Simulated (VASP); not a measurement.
# CrBr2 (C2/m) in VASP: further runs

One crystal, CrBr2, is run at these levels: PBE, LDA; tasks: band structure.

Everything below comes from runs of VASP 6.6.1. Logs are shortened: lines on timing, memory, paths and dates and some standing lists are left out, and cuts for length are marked.

## Step 1: The crystal as given

It takes space group C2/m (No. 12, monoclinic). The conventional cell has a = 7.489 Å, b = 3.662 Å, c = 6.507 Å, α = 90.00°, β = 96.41°, γ = 90.00°. Br (site symmetry m) is surrounded by 2 Cr at 2.55 Å. Cr (site symmetry 2/m) is surrounded by 4 Br at 2.55 Å.

The cell is a database's computed one.

## Step 2: Band structure, PBE, collinear spin, ferromagnetic start

POSCAR reads:

```
CrBr2
1.0
    3.7446690000     -1.8310550000      0.0000000000
    3.7446690000      1.8310550000      0.0000000000
   -0.7268470000      0.0000000000      6.4659460000
Br Cr
2 1
Direct
    0.3542260000      0.3542260000      0.7667720000
    0.6457740000      0.6457740000      0.2332280000
    0.0000000000      0.0000000000      0.0000000000
```

INCAR.step1 reads:

```
PREC = Accurate
ENCUT = 520
EDIFF = 1E-7
ISMEAR = -1
SIGMA = 0.05
LREAL = F
LASPH = T
NELM = 150
ALGO = Normal
ISIF = 2
LWAVE = F
LCHARG = T
ISPIN = 2
MAGMOM = 0 0 3
LORBIT = 11
LMAXMIX = 4
GGA = PE
NBANDS = 24
```

KPOINTS.step1 reads:

```
Automatic mesh
0
Gamma
  8 8 4
```

INCAR.step2 reads:

```
PREC = Accurate
ENCUT = 520
EDIFF = 1E-7
ISMEAR = 0
SIGMA = 0.05
LREAL = F
LASPH = T
NELM = 150
ALGO = Normal
ISIF = 2
LWAVE = F
LCHARG = F
ISPIN = 2
MAGMOM = 0 0 3
LORBIT = 11
LMAXMIX = 4
GGA = PE
NBANDS = 24
ICHARG = 11
```

KPOINTS.step2 reads:

```
path GYFLI,I1ZF1,YX1,XGN,MG
10
line-mode
reciprocal
 0.0000000000  0.0000000000  0.0000000000  G
 0.5000000000  0.5000000000 -1.0000000000  Y

 0.5000000000  0.5000000000 -1.0000000000  Y
 0.2559346213  0.2559346213 -1.3555755693  F

 0.2559346213  0.2559346213 -1.3555755693  F
 0.5000000000  0.5000000000 -0.5000000000  L

 0.5000000000  0.5000000000 -0.5000000000  L
 0.6972530148  0.3027469852 -0.5000000000  I

 0.3027469852 -0.3027469852  0.5000000000  I1
 0.0000000000  0.0000000000  0.5000000000  Z

 0.0000000000  0.0000000000  0.5000000000  Z
 0.7440653787  0.7440653787  0.3555755693  F1

 0.5000000000  0.5000000000 -1.0000000000  Y
 0.6248424556  0.3751575444 -1.0000000000  X1

 0.3751575444 -0.3751575444  0.0000000000  X
 0.0000000000  0.0000000000  0.0000000000  G

 0.0000000000  0.0000000000  0.0000000000  G
 0.5000000000  0.0000000000 -0.5000000000  N

 0.5000000000  0.0000000000  0.0000000000  M
 0.0000000000  0.0000000000  0.0000000000  G
```

Potentials or basis: VASP PAW PBE potentials, release 64 (Br, Cr_pv).

The run is started by

```console
$ cat potpaw_PBE.64/Br/POTCAR potpaw_PBE.64/Cr_pv/POTCAR > POTCAR
$ cp INCAR.step1 INCAR
$ cp KPOINTS.step1 KPOINTS
$ mpirun -np 1 vasp_std > vasp.out
$ cp INCAR.step2 INCAR
$ cp KPOINTS.step2 KPOINTS
$ mpirun -np 1 vasp_std > vasp.out
```

OUTCAR:

```text
PREC = Accurate
   ENCUT = 520
   EDIFF = 1E-7
   ISMEAR = 0
   LREAL = F
   LASPH = T
   NELM = 150
   ISIF = 2
   ISPIN = 2
   LORBIT = 11
   GGA = PE
   ICHARG = 11

 ion  position               nearest neighbor table
   1  0.354  0.354  0.767-   3 2.55   3 2.55
   2  0.646  0.646  0.233-   3 2.55   3 2.55
   3  0.000  0.000  0.000-   2 2.55   2 2.55   1 2.55   1 2.55

  LATTYP: Found a base centered monoclinic cell.
 ALAT       =     7.4893380000
 B/A-ratio  =     0.4889764623
 C/A-ratio  =     0.8687911734
 COS(beta)  =    -0.1117079729

  Lattice vectors:

 A1 = (   3.7446690000,  -1.8310550000,   0.0000000000)
 A2 = (   3.7446690000,   1.8310550000,   0.0000000000)
 A3 = (  -0.7268470000,   0.0000000000,   6.4659460000)

Analysis of symmetry for initial positions (statically):
=====================================================================
 Subroutine PRICEL returns:
 Original cell was already a primitive cell.

 Routine SETGRP: Setting up the symmetry group for a
 base centered monoclinic supercell.

 Subroutine GETGRP returns: Found  4 space group operations
 (whereof  4 operations were pure point group operations)
 out of a pool of  4 trial point group operations.

The static configuration has the point symmetry C_2h.

Analysis of symmetry for dynamics (positions and initial velocities):
=====================================================================
 Subroutine PRICEL returns:
 Original cell was already a primitive cell.

 Routine SETGRP: Setting up the symmetry group for a
 base centered monoclinic supercell.

 Subroutine GETGRP returns: Found  4 space group operations
 (whereof  4 operations were pure point group operations)
 out of a pool of  4 trial point group operations.

The dynamic configuration has the point symmetry C_2h.

Analysis of structural, dynamic, and magnetic symmetry:
=====================================================================
 Subroutine PRICEL returns:
 Original cell was already a primitive cell.

 Routine SETGRP: Setting up the symmetry group for a
 base centered monoclinic supercell.

 Subroutine GETGRP returns: Found  4 space group operations
 (whereof  4 operations were pure point group operations)
 out of a pool of  4 trial point group operations.

The overall configuration has the point symmetry C_2h.

 Subroutine INISYM returns: Found  4 space group operations
 (whereof  4 operations are pure point group operations),
 and found     1 'primitive' translations

----------------------------------------------------------------------------------------

                                     Primitive cell

  volume of cell :      88.6700

  direct lattice vectors                    reciprocal lattice vectors
     3.744669000 -1.831055000  0.000000000     0.133523150 -0.273066620  0.015009544
     3.744669000  1.831055000  0.000000000     0.133523150  0.273066620  0.015009544
    -0.726847000  0.000000000  6.465946000     0.000000000  0.000000000  0.154656411

  length of vectors
     4.168369985  4.168369985  6.506670749     0.304333858  0.304333858  0.154656411

  position of ions in fractional coordinates (direct lattice)
     0.354226000  0.354226000  0.766772000
     0.645774000  0.645774000  0.233228000
     0.000000000  0.000000000  0.000000000

  ion indices of the primitive-cell ions
   primitive index   ion index
                 1           1
                 2           2
                 3           3

----------------------------------------------------------------------------------------

 KPOINTS: path GYFLI,I1ZF1,YX1,XGN,MG

Interpolating k-points between supplied coordinates.

 Line segments in fractional coordinates (reciprocal lattice):
    0.000000  0.000000  0.000000  ...  0.500000  0.500000 -1.000000
    0.500000  0.500000 -1.000000  ...  0.255935  0.255935 -1.355576
    0.255935  0.255935 -1.355576  ...  0.500000  0.500000 -0.500000
    0.500000  0.500000 -0.500000  ...  0.697253  0.302747 -0.500000
    0.302747 -0.302747  0.500000  ...  0.000000  0.000000  0.500000
    0.000000  0.000000  0.500000  ...  0.744065  0.744065  0.355576
    0.500000  0.500000 -1.000000  ...  0.624842  0.375158 -1.000000
    0.375158 -0.375158  0.000000  ...  0.000000  0.000000  0.000000
    0.000000  0.000000  0.000000  ...  0.500000  0.000000 -0.500000
    0.500000  0.000000  0.000000  ...  0.000000  0.000000  0.000000

 Generated    10 points on each line segment, for a total of    100 k-points:

 Following reciprocal coordinates:
            Coordinates               Weight
  0.000000  0.000000  0.000000      0.010000
  0.055556  0.055556 -0.111111      0.010000
  0.111111  0.111111 -0.222222      0.010000
  0.166667  0.166667 -0.333333      0.010000
  0.222222  0.222222 -0.444444      0.010000
  0.277778  0.277778 -0.555556      0.010000
[... 16 lines left out ...]
  0.310171  0.310171 -1.165448      0.010000
  0.337290  0.337290 -1.070384      0.010000
 [... further k-points ...]
   k-points           NKPTS =    100   k-points in BZ     NKDIM =    100   number of bands    NBANDS=     24
   number of dos      NEDOS =    301   number of ions     NIONS =      3
   total plane-waves  NPLWV =  49152
   dimension x,y,z NGX =    32 NGY =   32 NGZ =   48
   dimension x,y,z NGXF=    64 NGYF=   64 NGZF=   96
   ions per type =               2   1
   NGX,Y,Z   is equivalent  to a cutoff of  12.76, 12.76, 12.26 a.u.
   NGXF,Y,Z  is equivalent  to a cutoff of  25.52, 25.52, 24.53 a.u.
 SYSTEM =  unknown system
   PREC   = accura    normal or accurate (medium, high low for compatibility)
   ISTART =      0    job   : 0-new  1-cont  2-samecut
   ICHARG =     11    charge: 1-file 2-atom 10-const
   ISPIN  =      2    spin polarized calculation?
   LNONCOLLINEAR =      F non collinear calculations
   LSORBIT =      F    spin-orbit coupling
   LASPH  =      T    aspherical Exc in radial PAW
   ENCUT  =  520.0 eV  38.22 Ry    6.18 a.u.   7.75  7.75 12.10*2*pi/ulx,y,z
   NELM   =    150;   NELMIN=  2; NELMDL=  0     # of ELM steps
   EDIFF  = 0.1E-06   stopping-criterion for ELM
   LREAL  =      F    real-space projection
   EDIFFG = 0.1E-05   stopping-criterion for IOM
   NSW    =      0    number of steps for IOM
   IBRION =     -1    ionic relax: 0-MD 1-quasi-New 2-CG
   NFREE  =      0    steps in history (QN), initial steepest desc. (CG)
   ISIF   =      2    stress and relaxation
   ISYM   =      2    0-nonsym 1-usesym 2-fastsym
   POTIM  = 0.5000    time-step for ionic-motion
   TEBEG  =    0.0;   TEEND  =   0.0 temperature during run
   PSTRESS=    0.0 pullay stress
   NELECT =      26.0000    total number of electrons
   NUPDOWN=      -1.0000    fix difference up-down
   EMIN   =  10.00;   EMAX   =-10.00  energy-range for DOS
   EFERMI =   0.00;   METHOD = LEGACY
   ISMEAR =     0;   SIGMA  =   0.05  broadening in eV -4-tet -1-fermi 0-gaus
   EFERMI_NEDOS =   21; number of points for ismear=-14 and -15
   IALGO  =     38    algorithm
   IMIX   =      4    mixing-type and parameters
     AMIX     =   0.40;   BMIX     =  1.00
     AMIX_MAG =   1.60;   BMIX_MAG =  1.00
  volume/ion in A,a.u.               =      29.56       199.46
  Fermi-wavevector in a.u.,A,eV,Ry     =   1.087611  2.055287 16.094304  1.182898
  Thomas-Fermi vector in A             =   2.223774
   LORBIT       =     11    0 simple, 1 ext, 2 COOP (PROOUT), +10 PAW based schemes
   GGA     = PE    functional components
   LHFCALC =     F    Hartree Fock is set to
   AEXX    =    0.0000 exact exchange contribution
   IVDW    =     0    specifies the selected vdW correction
   LEPSILON=     F    determine dielectric tensor
   LRPA    =     F    only Hartree local field effects (RPA)
 spin polarized calculation
 Gauss-broadening in eV      SIGMA  =   0.05
  energy-cutoff  :      520.00
  volume of cell :       88.67
 maximum number of plane-waves:      2402
 NGX is ok and might be reduce to    32

 number of electron      25.9999999 magnetization       3.9999887

 Free energy of the ion-electron system (eV)
  ---------------------------------------------------
  ext. energy  EPLUGINS =         0.00000000
  ---------------------------------------------------
  free energy    TOTEN  =       -14.05698596 eV

  energy without entropy =      -14.05698596  energy(sigma->0) =      -14.05698596

 E-fermi :   2.3390     XC(G=0):  -8.2678

 val. band max:        2.1154534397   @ k =   0.4729   0.4729  -0.5951
 cond. band min:       2.6198550288   @ k =   0.1346  -0.1346   0.5000
 fundamental gap:      0.5044015891
 Fermi energy:         2.3389501913

 spin component 1

 k-point     1 :       0.0000    0.0000    0.0000
  band No.  band energies     occupation
      1     -42.0257      1.00000
      2     -42.0236      1.00000
      3     -41.6851      1.00000
      4     -13.7336      1.00000
      5     -13.1494      1.00000
      6      -3.3482      1.00000
[... 16 lines left out ...]
     23      11.5083      0.00000
     24      11.8589      0.00000
[... 598 lines left out ...]
      2     -42.0239      1.00000
      3     -41.6863      1.00000
      4     -13.4908      1.00000
      5     -13.1474      1.00000
      6      -3.1767      1.00000
[... 16 lines left out ...]
     23      10.6293      0.00000
     24      11.0344      0.00000

 [... further k-points ...]

 spin component 2

 k-point     1 :       0.0000    0.0000    0.0000
  band No.  band energies     occupation
      1     -38.5526      1.00000
      2     -38.5470      1.00000
      3     -37.5767      1.00000
      4     -13.7100      1.00000
      5     -13.1606      1.00000
      6      -3.0298      1.00000
[... 16 lines left out ...]
     23      12.5573      0.00000
     24      12.9866      0.00000
[... 598 lines left out ...]
      2     -38.5474      1.00000
      3     -37.5784      1.00000
      4     -13.4795      1.00000
      5     -13.1583      1.00000
      6      -2.8161      1.00000
[... 16 lines left out ...]
     23      11.7170      0.00000
     24      13.3862      0.00000

 [... further k-points ...]

------------------------ aborting loop because EDIFF is reached ----------------------------------------

  FORCE on cell =-STRESS in cart. coord.  units (eV):
  Direction    XX          YY          ZZ          XY          YZ          ZX
  --------------------------------------------------------------------------------------
  -------------------------------------------------------------------------------------
  Total        0.8129406      3.9832569      0.9679108      0.0000000      0.0000000     -0.6609971
  in kB       14.6890083     71.9733986     17.4891623      0.0000000      0.0000000    -11.9435455
  external PRESSURE =      34.7171898 kB  Pullay stress =       0.0000000 kB

 VOLUME and BASIS-vectors are now :
 -----------------------------------------------------------------------------
  energy-cutoff  :      520.00
  volume of cell :       88.67
      direct lattice vectors                 reciprocal lattice vectors
     3.744669000 -1.831055000  0.000000000     0.133523150 -0.273066620  0.015009544
     3.744669000  1.831055000  0.000000000     0.133523150  0.273066620  0.015009544
    -0.726847000  0.000000000  6.465946000     0.000000000  0.000000000  0.154656411

 POSITION                                       TOTAL-FORCE (eV/Angst)
 -----------------------------------------------------------------------------------
      2.09559      0.00000      4.95791         0.187958      0.000000      0.326787
      4.66690      0.00000      1.50804        -0.187958      0.000000     -0.326787
      0.00000      0.00000      0.00000         0.000000      0.000000      0.000000
 -----------------------------------------------------------------------------------
    total drift:                                0.000000     -0.000000     -0.000000

  FREE ENERGIE OF THE ION-ELECTRON SYSTEM (eV)
  ---------------------------------------------------
  free  energy   TOTEN  =       -14.0569859606 eV

  energy  without entropy=      -14.0569859606  energy(sigma->0) =      -14.05698596

 total charge

# of ion       s       p       d       tot
------------------------------------------
    1        1.602   3.269   0.021   4.892
    2        1.602   3.269   0.021   4.892
    3        0.215   6.137   4.147  10.498
--------------------------------------------------
tot          3.419  12.675   4.189  20.283

 magnetization (x)

# of ion       s       p       d       tot
------------------------------------------
    1        0.001  -0.038   0.010  -0.027
    2        0.001  -0.038   0.010  -0.027
    3        0.070   0.024   3.609   3.703
--------------------------------------------------
tot          0.072  -0.052   3.629   3.648
```

Wall time 4.4 min (1 thread of Intel Xeon 6975P-C (Granite Rapids), shared host); peak memory 0.45 GiB.

What came out:

- Band gap on the k mesh: 0.49 eV, indirect (least direct gap 0.69 eV)
- Band gap along the path: 0.50 eV, indirect (least direct gap 0.71 eV)
- Net moment: 4.00 μB per cell

Caveat: the log is that of the step along the path at fixed density, whose energy, stress, charges and moments have no meaning; this functional lacks dispersion, which binds the layers, so the pressure and a relaxed spacing across them are unreliable.

(Part 1 of 2 ends here.)
